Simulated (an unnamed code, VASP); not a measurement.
## Cross-check of Tl6IBr between VASP and the unnamed code

Wanted: the spread between two codes on one cell, functional and k mesh. The cell is invented: Sites of the Tl3Br structure (space group 139) filled with other elements, volume scaled by an estimate. It may not be a known or stable phase.

Calculated with the unnamed code; plane waves, with VASP 6.6.1 beside it; relaxation of cell and atoms at PBE.

## 1. Set-up

Symmetry: P4/mmm, No. 123, tetragonal system. The conventional cell has a = 4.860 Å, b = 4.860 Å, c = 11.858 Å, α = 90.00°, β = 90.00°, γ = 90.00°. Tl has 4 Tl at 3.44 Å nearest. Tl has 4 I at 3.44 Å nearest. Tl has 4 Br at 3.44 Å nearest. I has 4 Tl at 3.44 Å nearest. Br has 4 Tl at 3.44 Å nearest. Sites of the Tl3Br structure (space group 139) filled with other elements, volume scaled by an estimate. Farther neighbours and most contacts between anions are not listed.

## 2. The unnamed code: relaxation of cell and atoms, PBE

The unnamed code runs on its default PAW (the set named soft_2) files.

The relaxed volume is the usual yardstick between codes: its relative difference is about their pressure difference at one cell divided by the bulk modulus.

The input, input.yaml:

```yaml
crystal:
  lattice:
    - [4.860262, 0.0, 0.0]
    - [0.0, 4.860262, 0.0]
    - [0.0, 0.0, 11.857617]
  atoms:
    - { symbol: Tl, position: [0.5, 0.0, 0.75] }
    - { symbol: Tl, position: [0.0, 0.5, 0.25] }
    - { symbol: Tl, position: [0.0, 0.5, 0.75] }
    - { symbol: Tl, position: [0.5, 0.0, 0.25] }
    - { symbol: Tl, position: [0.5, 0.5, 0.0] }
    - { symbol: Tl, position: [0.0, 0.0, 0.5] }
    - { symbol: I, position: [0.0, 0.0, 0.0] }
    - { symbol: Br, position: [0.5, 0.5, 0.5] }
hamiltonian:
  xc: pbe
  pseudopotentials: { kind: paw }
kpoints:
  mp_grid: { grid: [4, 4, 2] }
scf:
  occupations: { method: gaussian, width: 0.1 }
relax:
  f_tol: 0.01
  max_steps: 60
  cell: { stress_tol: 0.05 }
output:
  forces: true
  stress: true
  write_density: true
  write_potential: true
  elf: true
  volumetric_format: npy
```

Command:

```bash
$ dft run input.yaml --threads 4 --pin off --max-ram 9216MiB --backend cpu --events-out ev --progress --plain --runs-dir out
```

Numbers of over 12 decimals in the logs are rounded to 6 here.

The log of the run:

```text
Engine: dft, aarch64-unknown-linux-gnu
Pseudopotentials: kind: paw
Pseudopotential: Tl, paw, valence charge 13, recommended cutoff 420 eV (normal), Tl.paw
Pseudopotential: I, paw, valence charge 17, recommended cutoff 420 eV (normal), I.paw
Pseudopotential: Br, paw, valence charge 7, recommended cutoff 420 eV (normal), Br.paw
Functional definition: PBE
  parameter kappa = 0.804
  parameter beta = 0.066725
  exchange = pbe_x(kappa = kappa, mu = beta*pi^2/3)
  correlation = pbe_c(beta = beta)
Crystal: 8 atoms, lattice volume = 280.102 Å³
Basis set: ecut = 420 eV, 5499 PW (Γ), exchange–correlation on 72×72×160 points (8 copies of the dense FFT grid, shifted against one another)
Bands: 62, of which v1, the nominal top of the filled ones, is band 51 counted from 1 (50 counted from 0)
Symmetry: 16 space group operations
Space group: P4/mmm (ITA 123), of the structure as read, at distance tolerance 6.5e-5 Å
k-points: 12 of 32
Non-local potential: Tl, projectors of the file, l = 0: 2, l = 1: 2, l = 2: 2, l = 3: 1
Non-local potential: I, projectors of the file, l = 0: 2, l = 1: 2, l = 2: 2, l = 3: 2
Non-local potential: Br, projectors of the file, l = 0: 2, l = 1: 2, l = 2: 2
PAW form: soft (Blöchl's): semilocal exchange-correlation on the pseudo side does not see the compensation charge
PAW one-centre angular grid: Tl, 590 points (default); XC on 64 Gauss nodes
PAW one-centre angular grid: I, 590 points (default); XC on 64 Gauss nodes
PAW one-centre angular grid: Br, 110 points (default); XC on 64 Gauss nodes
Initial density: superposition of atomic densities (neutral atoms: chi_scale 0, normalization atom), corrected by the library's trained network
Initial wavefunctions: pseudopotential atomic-orbital guess
Functional: x = pbe(κ = 0.804, μ = 0.219515), c = pbe(β = 0.066725)
SCF iter   1: F=—  HF=-78962.944568 eV  |F-HF|=—  |Δ(HF+E_count)|=         —  Δρ=2.16e-3  dr2=4.47e-2  ethr=1.77e-3  ⟨swp⟩=8.7  Hψ=3064  notcnv=0
preconditioner: auto → Kerker (q_TF=auto, 2.306 Å⁻¹)  [metal: Δε(μ)=0.066 eV  Ē_g=11.724 eV  σ=0.100 eV  W_gap=0.35  n_scr=56 (ndim 8)  ℏωp=21.3 eV  f_vac=0.000  D(μ)=4.17/eV (n_scr^D=18)]
SCF iter   2: F=—  HF=-78962.932163 eV  |F-HF|=—  |Δ(HF+E_count)|=   1.24e-2  Δρ=1.46e-3  dr2=2.31e-2  ethr=4.38e-5  ⟨swp⟩=2.2  Hψ=1265  notcnv=0  defer=2
SCF iter   3: F=—  HF=-78962.927528 eV  |F-HF|=—  |Δ(HF+E_count)|=   4.64e-3  Δρ=5.00e-4  dr2=1.93e-3  ethr=2.27e-5  ⟨swp⟩=2.1  Hψ=850  notcnv=0  defer=2
SCF iter   4: F=—  HF=-78962.927099 eV  |F-HF|=—  |Δ(HF+E_count)|=   4.29e-4  Δρ=2.61e-4  dr2=4.14e-4  ethr=1.89e-6  ⟨swp⟩=2.1  Hψ=1315  notcnv=0  defer=2
SCF iter   5: F=—  HF=-78962.927051 eV  |F-HF|=—  |Δ(HF+E_count)|=   4.77e-5  Δρ=9.03e-5  dr2=5.16e-5  ethr=4.06e-7  ⟨swp⟩=2.0  Hψ=1244  notcnv=0  defer=2
SCF iter   6: F=—  HF=-78962.927113 eV  |F-HF|=—  |Δ(HF+E_count)|=   6.21e-5  Δρ=3.30e-5  dr2=5.12e-6  ethr=5.06e-8  ⟨swp⟩=2.0  Hψ=1340  notcnv=0  defer=2
SCF iter   7: F=—  HF=-78962.927114 eV  |F-HF|=—  |Δ(HF+E_count)|=   1.19e-6  Δρ=7.20e-6  dr2=2.83e-7  ethr=5.02e-9  ⟨swp⟩=2.0  Hψ=1324  notcnv=0  defer=2
SCF iter   8: F=-78962.927115 eV  HF=-78962.927115 eV  |F-HF|=1.13e-8  |Δ(HF+E_count)|=   2.32e-7  Δρ=2.79e-6  dr2=5.13e-8  ethr=9.80e-11  ⟨swp⟩=9.1  Hψ=5120  notcnv=0
SCF 1 converged in 8 iterations: F = -78962.927115 eV  dr2 = 5.13e-8
  greatest PAW one-centre occupation: 0.999 electrons in one spin orbital (limit 2), on the I atom at site 6 (counted from 0), in its partial waves of l = 2
relax step   1: F+E_penalty+E_count = -78962.92711466 eV  Δ(F+E_penalty+E_count) = +0.000e0 eV  max|allowed force component| = 5.968e-2 eV/Å  Δτ_max = 0.0000 Å  P = -0.016 GPa  Ω = 280.102 Å³  (8 SCF iters, dr2 threshold 1.00e-7 eV, accepted)
[...]
relax step   2: F+E_penalty+E_count = -78962.93135289 eV  Δ(F+E_penalty+E_count) = -4.238e-3 eV  max|allowed force component| = 3.600e-2 eV/Å  Δτ_max = 0.0219 Å  P = -0.015 GPa  Ω = 279.968 Å³  energy of the carried Pulay correction = +2.646e-5 eV  (6 SCF iters, dr2 threshold 2.23e-7 eV, accepted)
[...]
relax step   3: F+E_penalty+E_count = -78962.93387883 eV  Δ(F+E_penalty+E_count) = -2.526e-3 eV  max|allowed force component| = 2.111e-5 eV/Å  Δτ_max = 0.0336 Å  P = +0.006 GPa  Ω = 279.517 Å³  energy of the carried Pulay correction = +1.154e-4 eV  (7 SCF iters, dr2 threshold 8.10e-8 eV, accepted)
[...]
relax step   4: F+E_penalty+E_count = -78962.93378384 eV  Δ(F+E_penalty+E_count) = +9.499e-5 eV  max|allowed force component| = 4.590e-6 eV/Å  Δτ_max = 0.0000 Å  P = +0.006 GPa  Ω = 279.517 Å³  stress off target by 1.03e-2 GPa  SCF on the basis re-selected at this cell (its energy is not comparable with the rows above)  (5 SCF iters)
basis re-selected at this cell: Δ(F+E_penalty+E_count) = +9.499e-5 eV, ΔP = +0.000 GPa vs the last step (what re-selecting the basis moved, of the pressure what is left beyond the Pulay correction that the steps carried, after the strain that the cell walked since its last selection, with what the two solves' SCF thresholds leave and, on support functions, any second-order correction that the steps lacked; it is no m [...]
SCF converged after 5 iterations
Free energy (F): -78962.933784 eV
Harris-Foulkes:  -78962.933784 eV  (|F-HF|=0.00e0)
Internal energy: -78962.914911 eV  (E = F + TS)
E sigma→0 (E₀):  -78962.924348 eV
Entropy (-TS):   -0.018872 eV (-2.359 meV/atom)
Fermi energy:    7.857614 eV
--- Per-component energies (eV) ---
  E_band       = -544.218564
  E_kinetic    = 2313.657624
  E_local      = -8444.729902  (includes V_loc(G=0)·N_el)
  E_nonlocal   = 1883.168650
  E_hartree    = 3419.179477
  E_xc         = -1775.383797
  E_vxc        = -1081.637134  (∫ρ·V_xc dr)
  E_paw        = -68040.589375  (= ΣΔE_a)
  E_vpaw       = -2053.036840  (= ΣTr[D̂ρ^β])
  E_aug_tail   = 0.000210  (compensation charges beyond the density's cutoff)
  E_ewald      = -8318.217799
  E_smearing   = -0.018872  (= −TS)
  E_closure    = 0.000000  (closes the sum)
  Σ components = -78962.933784   (vs F -78962.933784, Δ=0.00e0)
--- Forces (eV/Å), atoms counted from 1 ---
  atom   1  Tl     0.00000000     0.00000000     0.00000459
  atom   2  Tl     0.00000000     0.00000000    -0.00000459
  atom   3  Tl     0.00000000     0.00000000     0.00000459
  atom   4  Tl     0.00000000     0.00000000    -0.00000459
  atom   5  Tl     0.00000000     0.00000000     0.00000000
  atom   6  Tl    -0.00000000     0.00000000     0.00000000
  atom   7  I      0.00000000     0.00000000     0.00000000
  atom   8  Br     0.00000000     0.00000000     0.00000000
  max |Σ_I F_I| component: 4.16e-17 eV/Å
--- Stress (GPa, compression-positive) ---
        0.010290       0.000000       0.000000
        0.000000       0.010290       0.000000
        0.000000       0.000000      -0.001747
  P = ⅓ Tr σ = 0.0063 GPa (0.063 kbar)
--- Band table (eV; the first three rows and the last of 12) ---
  k-point 0: bands = [... 47 lower, 4.2066, 5.0364, 7.7494, 7.9134, 7.9134, 8.2622, 8.2622, 9.1274, ... 7 higher]
  k-point 1: bands = [... 47 lower, 4.4120, 4.5567, 8.0295, 8.0295, 8.0303, 8.1462, 8.1462, 8.3586, ... 7 higher]
  k-point 2: bands = [... 47 lower, 4.9474, 5.1407, 7.3010, 8.3315, 8.4711, 8.5922, 9.0187, 9.2757, ... 7 higher]
  k-point 11: bands = [... 47 lower, 4.0033, 4.0867, 5.6624, 5.7348, 7.3877, 7.6363, 9.1277, 9.1277, ... 7 higher]
--- Relaxed structure (3 steps of the walk, 3 accepted, 1 SCFs on fresh bases) ---
  F+E_penalty+E_count = -78962.93378384 eV   max|allowed force component| = 4.590e-6 eV/Å   (the final SCF, on the basis selected at the relaxed cell)
  cell:  # Å, volume = 279.5172 Å³
    - [4.858326, 0.0, 0.0]
    - [0.0, 4.858326, 0.0]
    - [0.0, 0.0, 11.842278]
  atoms:
    - { symbol: Tl, position: [0.5, 0, 0.745321] }
    - { symbol: Tl, position: [0, 0.5, 0.254679] }
    - { symbol: Tl, position: [0, 0.5, 0.745321] }
    - { symbol: Tl, position: [0.5, 0, 0.254679] }
    - { symbol: Tl, position: [0.5, 0.5, 0.0] }
    - { symbol: Tl, position: [0, 0, 0.5] }
    - { symbol: I, position: [0, 0, 0.0] }
    - { symbol: Br, position: [0.5, 0.5, 0.5] }
```

The job ended after 10 s (4 threads of Arm Neoverse V2, shared host; peak memory 0.8 GiB; 37 s of CPU time).

(Continued in part 2 of 2.)

[Lines on the potential files, build, host, timing and source positions are cut from VASP's logs without a mark.]

[Logs are printed without paths, hosts, clocks, repeated set-up lines and the standing remarks that a program may print on its own settings, such as how far it seeks lower states.]

[Hosts, paths, dates, database ids (printed as entryN), source tags and the programs' standing remarks are cut or masked in the printed files.]
